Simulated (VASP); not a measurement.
# HoTe (Fm-3m) in VASP: single point with LDA

Aim: the single point of HoTe with LDA.

Program: VASP 6.6.1. These are calculated values, not measurements. Logs are shortened: lines on timing, memory, paths and dates and some standing lists are left out, and cuts for length are marked.

### Step 1. The crystal as given

The structure is cubic, space group Fm-3m (No. 225). Conventional cell: a = 6.090 Å, b = 6.090 Å, c = 6.090 Å, α = 90.00°, β = 90.00°, γ = 90.00°. Ho (site symmetry m-3m) is surrounded by 6 Te at 3.04 Å. Around Te (site symmetry m-3m) lie 6 Ho at 3.04 Å.

### Step 2. Single point, LDA, collinear spin, typed start

File INCAR:

```
SYSTEM = HoTe
ALGO = Normal
EDIFF = 1E-6
ENCUT = 520
GGA = CA
ISIF = 2
ISMEAR = -1
ISPIN = 2
LASPH = .TRUE.
LCHARG = .FALSE.
LMAXMIX = 6
LORBIT = 11
LREAL = .FALSE.
LWAVE = .FALSE.
MAGMOM = 4 0
NBANDS = 24
NELM = 150
PREC = Accurate
SIGMA = 0.05
```

File KPOINTS:

```
k-points
0
G
  8 8 8
  0 0 0
```

File POSCAR:

```
HoTe
1.0
    0.0000000000      3.0450000000      3.0450000000
    3.0450000000      0.0000000000      3.0450000000
    3.0450000000      3.0450000000      0.0000000000
Ho Te
1 1
Direct
    0.0000000000      0.0000000000      0.0000000000
    0.5000000000      0.5000000000      0.5000000000
```

Potentials or basis: VASP PAW PBE potentials, release 64 (Ho, Te).

Command:

```sh
$ cat potpaw_PBE.64/Ho/POTCAR potpaw_PBE.64/Te/POTCAR > POTCAR
$ mpirun -np 1 vasp_std > vasp.out
```

OUTCAR:

```text
SYSTEM = HoTe
   EDIFF = 1E-6
   ENCUT = 520
   GGA = CA
   ISIF = 2
   ISMEAR = -1
   ISPIN = 2
   LASPH = .TRUE.
   LORBIT = 11
   LREAL = .FALSE.
   NELM = 150
   PREC = Accurate

 ion  position               nearest neighbor table
   1  0.000  0.000  0.000-   2 3.04   2 3.04   2 3.04   2 3.04   2 3.04   2 3.04
   2  0.500  0.500  0.500-   1 3.04   1 3.04   1 3.04   1 3.04   1 3.04   1 3.04

  LATTYP: Found a face centered cubic cell.
 ALAT       =     6.0900000000

  Lattice vectors:

 A1 = (   0.0000000000,   3.0450000000,   3.0450000000)
 A2 = (   3.0450000000,   0.0000000000,   3.0450000000)
 A3 = (   3.0450000000,   3.0450000000,   0.0000000000)

Analysis of symmetry for initial positions (statically):
=====================================================================
 Subroutine PRICEL returns:
 Original cell was already a primitive cell.

 Routine SETGRP: Setting up the symmetry group for a
 face centered cubic supercell.

 Subroutine GETGRP returns: Found 48 space group operations
 (whereof 48 operations were pure point group operations)
 out of a pool of 48 trial point group operations.

The static configuration has the point symmetry O_h .

Analysis of symmetry for dynamics (positions and initial velocities):
=====================================================================
 Subroutine PRICEL returns:
 Original cell was already a primitive cell.

 Routine SETGRP: Setting up the symmetry group for a
 face centered cubic supercell.

 Subroutine GETGRP returns: Found 48 space group operations
 (whereof 48 operations were pure point group operations)
 out of a pool of 48 trial point group operations.

The dynamic configuration has the point symmetry O_h .

Analysis of structural, dynamic, and magnetic symmetry:
=====================================================================
 Subroutine PRICEL returns:
 Original cell was already a primitive cell.

 Routine SETGRP: Setting up the symmetry group for a
 face centered cubic supercell.

 Subroutine GETGRP returns: Found 48 space group operations
 (whereof 48 operations were pure point group operations)
 out of a pool of 48 trial point group operations.

The overall configuration has the point symmetry O_h .

 Subroutine INISYM returns: Found 48 space group operations
 (whereof 48 operations are pure point group operations),
 and found     1 'primitive' translations

----------------------------------------------------------------------------------------

                                     Primitive cell

  volume of cell :      56.4666

  direct lattice vectors                    reciprocal lattice vectors
     0.000000000  3.045000000  3.045000000    -0.164203612  0.164203612  0.164203612
     3.045000000  0.000000000  3.045000000     0.164203612 -0.164203612  0.164203612
     3.045000000  3.045000000  0.000000000     0.164203612  0.164203612 -0.164203612

  length of vectors
     4.306280297  4.306280297  4.306280297     0.284409000  0.284409000  0.284409000

  position of ions in fractional coordinates (direct lattice)
     0.000000000  0.000000000  0.000000000
     0.500000000  0.500000000  0.500000000

  ion indices of the primitive-cell ions
   primitive index   ion index
                 1           1
                 2           2

----------------------------------------------------------------------------------------

 KPOINTS: k-points

Automatic generation of k-mesh.
 Grid dimensions read from file:
 generate k-points for:    8    8    8

 Generating k-lattice:

  Cartesian coordinates                     Fractional coordinates (reciprocal lattice)
    -0.020525452  0.020525452  0.020525452     0.125000000  0.000000000  0.000000000
     0.020525452 -0.020525452  0.020525452     0.000000000  0.125000000  0.000000000
     0.020525452  0.020525452 -0.020525452     0.000000000  0.000000000  0.125000000

  Length of vectors
     0.035551125  0.035551125  0.035551125

  Shift w.r.t. Gamma in fractional coordinates (k-lattice)
     0.000000000  0.000000000  0.000000000

 Subroutine IBZKPT returns following result:
 ===========================================

 Found     29 irreducible k-points:

 Following reciprocal coordinates:
            Coordinates               Weight
  0.000000  0.000000  0.000000      1.000000
  0.125000  0.000000  0.000000      8.000000
  0.250000  0.000000  0.000000      8.000000
  0.375000  0.000000  0.000000      8.000000
  0.500000  0.000000  0.000000      4.000000
  0.125000  0.125000  0.000000      6.000000
[... 16 lines left out ...]
  0.500000  0.250000  0.125000     48.000000
 -0.375000  0.250000  0.125000     24.000000
 [... further k-points ...]
   k-points           NKPTS =     29   k-points in BZ     NKDIM =     29   number of bands    NBANDS=     24
   number of dos      NEDOS =    301   number of ions     NIONS =      2
   total plane-waves  NPLWV =  32768
   dimension x,y,z NGX =    32 NGY =   32 NGZ =   32
   dimension x,y,z NGXF=    64 NGYF=   64 NGZF=   64
   ions per type =               1   1
   NGX,Y,Z   is equivalent  to a cutoff of  12.35, 12.35, 12.35 a.u.
   NGXF,Y,Z  is equivalent  to a cutoff of  24.71, 24.71, 24.71 a.u.
 SYSTEM =  HoTe
   PREC   = accura    normal or accurate (medium, high low for compatibility)
   ISTART =      0    job   : 0-new  1-cont  2-samecut
   ICHARG =      2    charge: 1-file 2-atom 10-const
   ISPIN  =      2    spin polarized calculation?
   LNONCOLLINEAR =      F non collinear calculations
   LSORBIT =      F    spin-orbit coupling
   LASPH  =      T    aspherical Exc in radial PAW
   ENCUT  =  520.0 eV  38.22 Ry    6.18 a.u.   8.01  8.01  8.01*2*pi/ulx,y,z
   NELM   =    150;   NELMIN=  2; NELMDL= -5     # of ELM steps
   EDIFF  = 0.1E-05   stopping-criterion for ELM
   LREAL  =      F    real-space projection
   EDIFFG = 0.1E-04   stopping-criterion for IOM
   NSW    =      0    number of steps for IOM
   IBRION =     -1    ionic relax: 0-MD 1-quasi-New 2-CG
   NFREE  =      0    steps in history (QN), initial steepest desc. (CG)
   ISIF   =      2    stress and relaxation
   ISYM   =      2    0-nonsym 1-usesym 2-fastsym
   POTIM  = 0.5000    time-step for ionic-motion
   TEBEG  =    0.0;   TEEND  =   0.0 temperature during run
   PSTRESS=    0.0 pullay stress
   NELECT =      27.0000    total number of electrons
   NUPDOWN=      -1.0000    fix difference up-down
   EMIN   =  10.00;   EMAX   =-10.00  energy-range for DOS
   EFERMI =   0.00;   METHOD = LEGACY
   ISMEAR =    -1;   SIGMA  =   0.05  broadening in eV -4-tet -1-fermi 0-gaus
   EFERMI_NEDOS =   21; number of points for ismear=-14 and -15
   IALGO  =     38    algorithm
   IMIX   =      4    mixing-type and parameters
     AMIX     =   0.40;   BMIX     =  1.00
     AMIX_MAG =   1.60;   BMIX_MAG =  1.00
  volume/ion in A,a.u.               =      28.23       190.53
  Fermi-wavevector in a.u.,A,eV,Ry     =   1.280164  2.419158 22.297482  1.638819
  Thomas-Fermi vector in A             =   2.412607
   LORBIT       =     11    0 simple, 1 ext, 2 COOP (PROOUT), +10 PAW based schemes
   GGA     = CA    functional components
   LHFCALC =     F    Hartree Fock is set to
   AEXX    =    0.0000 exact exchange contribution
   IVDW    =     0    specifies the selected vdW correction
   LEPSILON=     F    determine dielectric tensor
   LRPA    =     F    only Hartree local field effects (RPA)
 spin polarized calculation
  energy-cutoff  :      520.00
  volume of cell :       56.47
 maximum number of plane-waves:      1540
   NGX = 17   NGY = 17   NGZ = 17

 number of electron      27.0000009 magnetization       3.2838242

 Free energy of the ion-electron system (eV)
  ---------------------------------------------------
  ext. energy  EPLUGINS =         0.00000000
  ---------------------------------------------------
  free energy    TOTEN  =       -13.49616146 eV

  energy without entropy =      -13.40662798  energy(sigma->0) =      -13.45139472

 E-fermi :   5.7985     XC(G=0): -10.4350

 val. band max:        5.7982790436   @ k =  -0.3750   0.3750   0.0000
 cond. band min:       5.8056315835   @ k =  -0.3750   0.2500   0.0000
 fundamental gap:      0.0073525400
 Fermi energy:         5.7985365662

 spin component 1

 k-point     1 :       0.0000    0.0000    0.0000
  band No.  band energies     occupation
      1     -42.1399      1.00000
      2     -17.3987      1.00000
      3     -17.3987      1.00000
      4     -17.3987      1.00000
      5      -7.0310      1.00000
      6       2.8268      1.00000
[... 16 lines left out ...]
     23      17.3190      0.00000
     24      17.3190      0.00000
[... 598 lines left out ...]
      2     -17.5287      1.00000
      3     -17.4436      1.00000
      4     -17.4192      1.00000
      5      -5.8805      1.00000
      6       0.4630      1.00000
[... 16 lines left out ...]
     23      13.5133      0.00000
     24      13.8264      0.00000

 [... further k-points ...]

 spin component 2

 k-point     1 :       0.0000    0.0000    0.0000
  band No.  band energies     occupation
      1     -40.8012      1.00000
      2     -16.4479      1.00000
      3     -16.4479      1.00000
      4     -16.4479      1.00000
      5      -7.0273      1.00000
      6       3.8658      1.00000
[... 16 lines left out ...]
     23      17.5021      0.00000
     24      17.5021      0.00000
[... 598 lines left out ...]
      2     -16.6030      1.00000
      3     -16.5003      1.00000
      4     -16.4717      1.00000
      5      -5.8564      1.00000
      6       0.5012      1.00000
[... 16 lines left out ...]
     23      13.7060      0.00000
     24      13.9956      0.00000

 [... further k-points ...]
[... 5 lines left out ...]
  --------------------------------------------------------------------------------------
  -------------------------------------------------------------------------------------
  Total       -0.0577126     -0.0577126     -0.0577126     -0.0000000      0.0000000      0.0000000
  in kB       -1.6375301     -1.6375301     -1.6375301     -0.0000000      0.0000000      0.0000000
  external PRESSURE =      -1.6375301 kB  Pullay stress =       0.0000000 kB

 VOLUME and BASIS-vectors are now :
 -----------------------------------------------------------------------------
  energy-cutoff  :      520.00
  volume of cell :       56.47
      direct lattice vectors                 reciprocal lattice vectors
     0.000000000  3.045000000  3.045000000    -0.164203612  0.164203612  0.164203612
     3.045000000  0.000000000  3.045000000     0.164203612 -0.164203612  0.164203612
     3.045000000  3.045000000  0.000000000     0.164203612  0.164203612 -0.164203612

 POSITION                                       TOTAL-FORCE (eV/Angst)
 -----------------------------------------------------------------------------------
      0.00000      0.00000      0.00000         0.000000      0.000000      0.000000
      3.04500      3.04500      3.04500        -0.000000     -0.000000     -0.000000
 -----------------------------------------------------------------------------------
    total drift:                                0.000000     -0.000000     -0.000000

  FREE ENERGIE OF THE ION-ELECTRON SYSTEM (eV)
  ---------------------------------------------------
  free  energy   TOTEN  =       -13.4961614555 eV

  energy  without entropy=      -13.4066279758  energy(sigma->0) =      -13.45139472

 total charge

# of ion       s       p       d       f       tot
--------------------------------------------------
    1        2.046   5.723   0.408  10.441  18.618
    2        1.345   2.164   0.033   0.000   3.542
--------------------------------------------------
tot          3.391   7.887   0.441  10.441  22.159

 magnetization (x)

# of ion       s       p       d       f       tot
--------------------------------------------------
    1        0.001  -0.025   0.000   3.328   3.304
    2       -0.001  -0.005  -0.005   0.000  -0.010
--------------------------------------------------
tot         -0.000  -0.029  -0.004   3.328   3.294
```

It took 79 s on 1 thread of Intel Xeon Platinum 8488C (Sapphire Rapids), shared host; peak memory 0.2 GiB.

Results:

| Quantity | Value |
| --- | --- |
| Free energy | -13.4962 eV |
| Pressure | -0.2 GPa |
| Band gap on the k mesh | none (metal or under the smearing width) |
| Net moment | 3.28 μB per cell |
| Site moments | Ho +3.30; Te -0.01 μB |
| Valence electrons inside the program's atomic spheres | Ho 18.62; Te 3.54 |

Caveat: the magnetic or orbital state may not be the lowest; the PAW data sets were made with another functional, which shifts forces and pressure a little; spin-orbit coupling is left out, which moves the levels of the heavy elements; without U or exact exchange the f levels are misplaced, which can shift volumes. The state reached can hang on the start; a lower one may exist.
